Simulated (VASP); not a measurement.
LaRu2:

```
La Ru
1.0
     0.00000    3.85500    3.85500
     3.85500    0.00000    3.85500
     3.85500    3.85500    0.00000
La Ru
2 4
Direct
  0.75000 0.75000 0.75000
  0.50000 0.50000 0.50000
  0.12500 0.62500 0.12500
  0.12500 0.12500 0.62500
  0.62500 0.12500 0.12500
  0.12500 0.12500 0.12500
```

| Quantity | Value |
| --- | --- |
| Program | VASP 6.6.1 |
| Task | relaxation of cell and atoms |
| Functional | AM05 |
| Potentials or basis | VASP PAW PBE potentials, release 64 (La, Ru_pv) |
| Cutoff | 600 eV |
| k mesh | 6 × 6 × 6 |
| Occupations | fermi-dirac, width 0.05 eV |
| Spin | no spin polarisation |

At the start: pressure -6.8 GPa; volume 19.10 Å³/atom.

Q: Where does the relaxation end?

A: Over 4 steps the energy falls by 19.6 meV/atom and the volume is 18.22 Å³/atom (-4.6 %); space group Fd-3m (No. 227, to 0.05 Å).

The path:
```tsv
step	energy change (eV)	largest force (eV/Å)	pressure (GPa)	volume (Å³)
1	0.0000	0.0000	-6.84	114.58
2	0.1940	0.0000	13.81	101.59
3	-0.1175	0.0000	-0.16	109.41
4	-0.1175	0.0000	-0.01	109.31
```

Final structure:
```yaml
crystal:
  lattice:
    - [0.00000, 3.79493, 3.79493]
    - [3.79493, 0.00000, 3.79493]
    - [3.79493, 3.79493, 0.00000]
  atoms:
    - { symbol: La, position: [0.75000, 0.75000, 0.75000] }
    - { symbol: La, position: [0.50000, 0.50000, 0.50000] }
    - { symbol: Ru, position: [0.12500, 0.62500, 0.12500] }
    - { symbol: Ru, position: [0.12500, 0.12500, 0.62500] }
    - { symbol: Ru, position: [0.62500, 0.12500, 0.12500] }
    - { symbol: Ru, position: [0.12500, 0.12500, 0.12500] }
```

Caveat: the PAW data sets were made with another functional, which shifts forces and pressure a little.

The AM05 cell relaxation behind this (6 atoms in its input) needed 7.9 min on one MPI rank of Intel Xeon 6975P-C (Granite Rapids). Launch command: `mpirun -np 1 vasp_std > vasp.out`. The host was shared with other jobs.
